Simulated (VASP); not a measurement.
# MnRh (Pm-3m) in VASP: a series of runs

Runs on MnRh. Level: PBEsol. Tasks: single point.

Everything below comes from runs of VASP 6.6.1. Logs are shortened: lines on timing, memory, paths and dates and some standing lists are left out, and cuts for length are marked.

### 1 The cell of the first run

It takes space group Pm-3m (No. 221, cubic). Conventional cell: a = 2.924 Å, b = 2.924 Å, c = 2.924 Å, α = 90.00°, β = 90.00°, γ = 90.00°. Mn (site symmetry m-3m) has 8 Rh at 2.53 Å and 6 Mn at 2.92 Å within 3.3 Å. Within 3.3 Å of Rh (site symmetry m-3m) lie 8 Mn at 2.53 Å and 6 Rh at 2.92 Å.

### 2 Single point, PBEsol, collinear spin, ferromagnetic start (12.50 Å³/atom)

File INCAR:

```
SYSTEM = MnRh
PREC     = Accurate       ! precision mode
ENCUT    = 520            ! plane-wave cutoff, eV
EDIFF    = 1E-7           ! SCF threshold, eV
ISMEAR   = 0              ! smearing method
SIGMA    = 0.15           ! smearing width, eV
LREAL    = .FALSE.        ! projectors in reciprocal space
LASPH    = .TRUE.         ! aspherical terms in the spheres
NELM     = 150            ! most SCF steps
ALGO     = Normal         ! electronic algorithm
ISIF     = 2              ! what is computed and relaxed
LWAVE    = .FALSE.        ! write WAVECAR
LCHARG   = .TRUE.         ! write CHGCAR
ISPIN    = 2              ! spin polarisation
MAGMOM   = 1.4 0.4        ! initial moments
LORBIT   = 11             ! projections on sites
NUPDOWN  = 1.8            ! fixed moment
LMAXMIX  = 4              ! l up to which the mixer works
GGA      = PS             ! functional
LELF     = .TRUE.         ! ELF
LVHAR    = .TRUE.       
NBANDS   = 25             ! bands
```

File KPOINTS:

```
regular mesh
0
G
  16 16 16
  0 0 0
```

File POSCAR:

```
MnRh
1.0
    2.9239397623      0.0000000000      0.0000000000
    0.0000000000      2.9239397623      0.0000000000
    0.0000000000      0.0000000000      2.9239397623
Mn Rh
1 1
Direct
    0.0000000000      0.0000000000      0.0000000000
    0.5000000000      0.5000000000      0.5000000000
```

Potentials or basis: VASP PAW PBE potentials, release 64 (Mn_pv, Rh_pv).

Started as:

```console
$ cat potpaw_PBE.64/Mn_pv/POTCAR potpaw_PBE.64/Rh_pv/POTCAR > POTCAR
$ mpirun -np 1 vasp_std > vasp.out
```

OUTCAR:

```text
SYSTEM = MnRh
   PREC = Accurate
   ENCUT = 520
   EDIFF = 1E-7
   ISMEAR = 0
   LREAL = .FALSE.
   LASPH = .TRUE.
   NELM = 150
   ISIF = 2
   ISPIN = 2
   LORBIT = 11
   NUPDOWN = 1.8
   GGA = PS

 ion  position               nearest neighbor table
   1  0.000  0.000  0.000-   2 2.53   2 2.53   2 2.53   2 2.53   2 2.53   2 2.53   2 2.53   2 2.53

   2  0.500  0.500  0.500-   1 2.53   1 2.53   1 2.53   1 2.53   1 2.53   1 2.53   1 2.53   1 2.53

  LATTYP: Found a simple cubic cell.
 ALAT       =     2.9239397623

  Lattice vectors:

 A1 = (   2.9239397623,   0.0000000000,   0.0000000000)
 A2 = (   0.0000000000,   2.9239397623,   0.0000000000)
 A3 = (   0.0000000000,   0.0000000000,   2.9239397623)

Analysis of symmetry for initial positions (statically):
=====================================================================
 Subroutine PRICEL returns:
 Original cell was already a primitive cell.

 Routine SETGRP: Setting up the symmetry group for a
 simple cubic supercell.

 Subroutine GETGRP returns: Found 48 space group operations
 (whereof 48 operations were pure point group operations)
 out of a pool of 48 trial point group operations.

The static configuration has the point symmetry O_h .

Analysis of symmetry for dynamics (positions and initial velocities):
=====================================================================
 Subroutine PRICEL returns:
 Original cell was already a primitive cell.

 Routine SETGRP: Setting up the symmetry group for a
 simple cubic supercell.

 Subroutine GETGRP returns: Found 48 space group operations
 (whereof 48 operations were pure point group operations)
 out of a pool of 48 trial point group operations.

The dynamic configuration has the point symmetry O_h .

Analysis of structural, dynamic, and magnetic symmetry:
=====================================================================
 Subroutine PRICEL returns:
 Original cell was already a primitive cell.

 Routine SETGRP: Setting up the symmetry group for a
 simple cubic supercell.

 Subroutine GETGRP returns: Found 48 space group operations
 (whereof 48 operations were pure point group operations)
 out of a pool of 48 trial point group operations.

The overall configuration has the point symmetry O_h .

 Subroutine INISYM returns: Found 48 space group operations
 (whereof 48 operations are pure point group operations),
 and found     1 'primitive' translations

----------------------------------------------------------------------------------------

                                     Primitive cell

  volume of cell :      24.9980

  direct lattice vectors                    reciprocal lattice vectors
     2.923939762  0.000000000  0.000000000     0.342004310  0.000000000  0.000000000
     0.000000000  2.923939762  0.000000000     0.000000000  0.342004310  0.000000000
     0.000000000  0.000000000  2.923939762     0.000000000  0.000000000  0.342004310

  length of vectors
     2.923939762  2.923939762  2.923939762     0.342004310  0.342004310  0.342004310

  position of ions in fractional coordinates (direct lattice)
     0.000000000  0.000000000  0.000000000
     0.500000000  0.500000000  0.500000000

  ion indices of the primitive-cell ions
   primitive index   ion index
                 1           1
                 2           2

----------------------------------------------------------------------------------------

 KPOINTS: regular mesh

Automatic generation of k-mesh.
 Grid dimensions read from file:
 generate k-points for:   16   16   16

 Generating k-lattice:

  Cartesian coordinates                     Fractional coordinates (reciprocal lattice)
     0.021375269  0.000000000  0.000000000     0.062500000  0.000000000  0.000000000
     0.000000000  0.021375269  0.000000000     0.000000000  0.062500000  0.000000000
     0.000000000  0.000000000  0.021375269     0.000000000  0.000000000  0.062500000

  Length of vectors
     0.021375269  0.021375269  0.021375269

  Shift w.r.t. Gamma in fractional coordinates (k-lattice)
     0.000000000  0.000000000  0.000000000

 Subroutine IBZKPT returns following result:
 ===========================================

 Found    165 irreducible k-points:

 Following reciprocal coordinates:
            Coordinates               Weight
  0.000000  0.000000  0.000000      1.000000
  0.062500  0.000000  0.000000      6.000000
  0.125000  0.000000  0.000000      6.000000
  0.187500  0.000000  0.000000      6.000000
  0.250000  0.000000  0.000000      6.000000
  0.312500  0.000000  0.000000      6.000000
[... 16 lines left out ...]
  0.437500  0.125000  0.000000     24.000000
  0.500000  0.125000  0.000000     12.000000
 [... further k-points ...]
   k-points           NKPTS =    165   k-points in BZ     NKDIM =    165   number of bands    NBANDS=     25
   number of dos      NEDOS =    301   number of ions     NIONS =      2
   total plane-waves  NPLWV =  13824
   dimension x,y,z NGX =    24 NGY =   24 NGZ =   24
   dimension x,y,z NGXF=    48 NGYF=   48 NGZF=   48
   ions per type =               1   1
   NGX,Y,Z   is equivalent  to a cutoff of  13.65, 13.65, 13.65 a.u.
   NGXF,Y,Z  is equivalent  to a cutoff of  27.29, 27.29, 27.29 a.u.
 SYSTEM =  MnRh
   PREC   = accura    normal or accurate (medium, high low for compatibility)
   ISTART =      0    job   : 0-new  1-cont  2-samecut
   ICHARG =      2    charge: 1-file 2-atom 10-const
   ISPIN  =      2    spin polarized calculation?
   LNONCOLLINEAR =      F non collinear calculations
   LSORBIT =      F    spin-orbit coupling
   LASPH  =      T    aspherical Exc in radial PAW
   ENCUT  =  520.0 eV  38.22 Ry    6.18 a.u.   5.44  5.44  5.44*2*pi/ulx,y,z
   NELM   =    150;   NELMIN=  2; NELMDL= -5     # of ELM steps
   EDIFF  = 0.1E-06   stopping-criterion for ELM
   LREAL  =      F    real-space projection
   EDIFFG = 0.1E-05   stopping-criterion for IOM
   NSW    =      0    number of steps for IOM
   IBRION =     -1    ionic relax: 0-MD 1-quasi-New 2-CG
   NFREE  =      0    steps in history (QN), initial steepest desc. (CG)
   ISIF   =      2    stress and relaxation
   ISYM   =      2    0-nonsym 1-usesym 2-fastsym
   POTIM  = 0.5000    time-step for ionic-motion
   TEBEG  =    0.0;   TEEND  =   0.0 temperature during run
   PSTRESS=    0.0 pullay stress
   NELECT =      28.0000    total number of electrons
   NUPDOWN=       1.8000    fix difference up-down
   EMIN   =  10.00;   EMAX   =-10.00  energy-range for DOS
   EFERMI =   0.00;   METHOD = LEGACY
   ISMEAR =     0;   SIGMA  =   0.15  broadening in eV -4-tet -1-fermi 0-gaus
   EFERMI_NEDOS =   21; number of points for ismear=-14 and -15
   IALGO  =     38    algorithm
   IMIX   =      4    mixing-type and parameters
     AMIX     =   0.40;   BMIX     =  1.00
     AMIX_MAG =   1.60;   BMIX_MAG =  1.00
  volume/ion in A,a.u.               =      12.50        84.35
  Fermi-wavevector in a.u.,A,eV,Ry     =   1.700170  3.212856 39.328715  2.890579
  Thomas-Fermi vector in A             =   2.780354
   LORBIT       =     11    0 simple, 1 ext, 2 COOP (PROOUT), +10 PAW based schemes
   GGA     = PS    functional components
   LHFCALC =     F    Hartree Fock is set to
   AEXX    =    0.0000 exact exchange contribution
   IVDW    =     0    specifies the selected vdW correction
   LEPSILON=     F    determine dielectric tensor
   LRPA    =     F    only Hartree local field effects (RPA)
 spin polarized calculation
 Gauss-broadening in eV      SIGMA  =   0.15
  energy-cutoff  :      520.00
  volume of cell :       25.00
 maximum number of plane-waves:       695
 NGX is ok and might be reduce to    24
   NGX = 11   NGY = 11   NGZ = 11

 number of electron      27.9999996 magnetization       1.7999994

 Free energy of the ion-electron system (eV)
  ---------------------------------------------------
  ext. energy  EPLUGINS =         0.00000000
  ---------------------------------------------------
  free energy    TOTEN  =       -17.35032083 eV

  energy without entropy =      -17.29288842  energy(sigma->0) =      -17.32160463

 E-fermi :  11.4659     XC(G=0): -14.0488

 val. band max:       11.4610083441   @ k =   0.3125   0.2500   0.1250
 cond. band min:      10.9182316898   @ k =   0.5000   0.1250   0.0625
 fundamental gap:     -0.5427766543
 Fermi energy:        10.9159252712

 spin component 1

 k-point     1 :       0.0000    0.0000    0.0000
  band No.  band energies     occupation
      1     -37.6067      1.00000
      2     -37.6067      1.00000
      3     -37.6067      1.00000
      4     -35.4809      1.00000
      5     -35.4809      1.00000
      6     -35.4809      1.00000
[... 17 lines left out ...]
     24      31.3701      0.00000
     25      31.3701      0.00000
[... 621 lines left out ...]
      3     -37.5733      1.00000
      4     -35.6715      1.00000
      5     -35.5140      1.00000
      6     -35.4960      1.00000
[... 17 lines left out ...]
     24      30.4134      0.00000
     25      31.7163      0.00000

 [... further k-points ...]

 spin component 2

 k-point     1 :       0.0000    0.0000    0.0000
  band No.  band energies     occupation
      1     -35.8261      1.00000
      2     -35.8261      1.00000
      3     -35.8261      1.00000
      4     -35.3141      1.00000
      5     -35.3141      1.00000
      6     -35.3141      1.00000
[... 17 lines left out ...]
     24      31.3959      0.00000
     25      31.3959      0.00000
[... 621 lines left out ...]
      3     -35.5902      1.00000
      4     -35.5313      1.00000
      5     -35.5107      1.00000
      6     -35.4678      1.00000
[... 17 lines left out ...]
     24      30.5591      0.00000
     25      32.0618      0.00000

 [... further k-points ...]
[... 5 lines left out ...]
  --------------------------------------------------------------------------------------
  -------------------------------------------------------------------------------------
  Total        0.4023024      0.4023024      0.4023024     -0.0000000     -0.0000000     -0.0000000
  in kB       25.7844545     25.7844545     25.7844545     -0.0000000     -0.0000000     -0.0000000
  external PRESSURE =      25.7844545 kB  Pullay stress =       0.0000000 kB

 VOLUME and BASIS-vectors are now :
 -----------------------------------------------------------------------------
  energy-cutoff  :      520.00
  volume of cell :       25.00
      direct lattice vectors                 reciprocal lattice vectors
     2.923939762  0.000000000  0.000000000     0.342004310  0.000000000  0.000000000
     0.000000000  2.923939762  0.000000000     0.000000000  0.342004310  0.000000000
     0.000000000  0.000000000  2.923939762     0.000000000  0.000000000  0.342004310

 POSITION                                       TOTAL-FORCE (eV/Angst)
 -----------------------------------------------------------------------------------
      0.00000      0.00000      0.00000         0.000000      0.000000      0.000000
      1.46197      1.46197      1.46197         0.000000      0.000000      0.000000
 -----------------------------------------------------------------------------------
    total drift:                                0.000000      0.000000     -0.000000

  FREE ENERGIE OF THE ION-ELECTRON SYSTEM (eV)
  ---------------------------------------------------
  free  energy   TOTEN  =       -17.3503208291 eV

  energy  without entropy=      -17.2928884238  energy(sigma->0) =      -17.32160463

 total charge

# of ion       s       p       d       tot
------------------------------------------
    1        0.375   6.330   5.092  11.796
    2        0.439   6.338   7.134  13.911
--------------------------------------------------
tot          0.814  12.667  12.226  25.707

 magnetization (x)

# of ion       s       p       d       tot
------------------------------------------
    1        0.002   0.003   1.854   1.860
    2       -0.018  -0.022  -0.052  -0.091
--------------------------------------------------
tot         -0.015  -0.018   1.803   1.769
```

Run time: 82 s. Hardware: 1 thread of Intel Xeon 6975P-C (Granite Rapids), shared host; peak memory 0.27 GiB.

Results:

```
Free energy                                           : -17.3503 eV
Pressure                                              : 2.6 GPa
Net moment                                            : 1.80 μB per cell
Site moments                                          : Mn +1.86; Rh -0.09 μB
Valence electrons inside the program's atomic spheres : Mn 11.80; Rh 13.91
```

Caveat: the PAW data sets were made with another functional, which shifts forces and pressure a little; the total moment is fixed, so each spin has its own Fermi level.

### 3 Single point, PBEsol, collinear spin, ferromagnetic start (12.50 Å³/atom)

File INCAR:

```
SYSTEM = MnRh
PREC = Accurate
ENCUT = 520
EDIFF = 1E-7
ISMEAR = 0
SIGMA = 0.15
LREAL = .FALSE.
LASPH = .TRUE.
NELM = 150
ALGO = Normal
ISIF = 2
LWAVE = .FALSE.
LCHARG = .FALSE.
ISPIN = 2
MAGMOM = 2.8 0.8
LORBIT = 11
NUPDOWN = 3.6
LMAXMIX = 4
GGA = PS
NBANDS = 25
```

File KPOINTS:

```
Automatic mesh
0
G
  16 16 16
  0 0 0
```

POSCAR is that of step 2.

Potentials or basis: VASP PAW PBE potentials, release 64 (Mn_pv, Rh_pv).

Started as:

```console
$ cat potpaw_PBE.64/Mn_pv/POTCAR potpaw_PBE.64/Rh_pv/POTCAR > POTCAR
$ mpirun -np 1 vasp_std > vasp.out
```

Run time: 66 s. Hardware: 1 thread of Intel Xeon 6975P-C (Granite Rapids), shared host; peak memory 0.27 GiB.

It converged, with:

```
Free energy                                           : -17.8674 eV
Pressure                                              : 12.3 GPa
Net moment                                            : 3.60 μB per cell
Site moments                                          : Mn +3.06; Rh +0.47 μB
Valence electrons inside the program's atomic spheres : Mn 11.76; Rh 13.95
```

Caveat: the cell stands under pressure; the PAW data sets were made with another functional, which shifts forces and pressure a little; the total moment is fixed, so each spin has its own Fermi level.
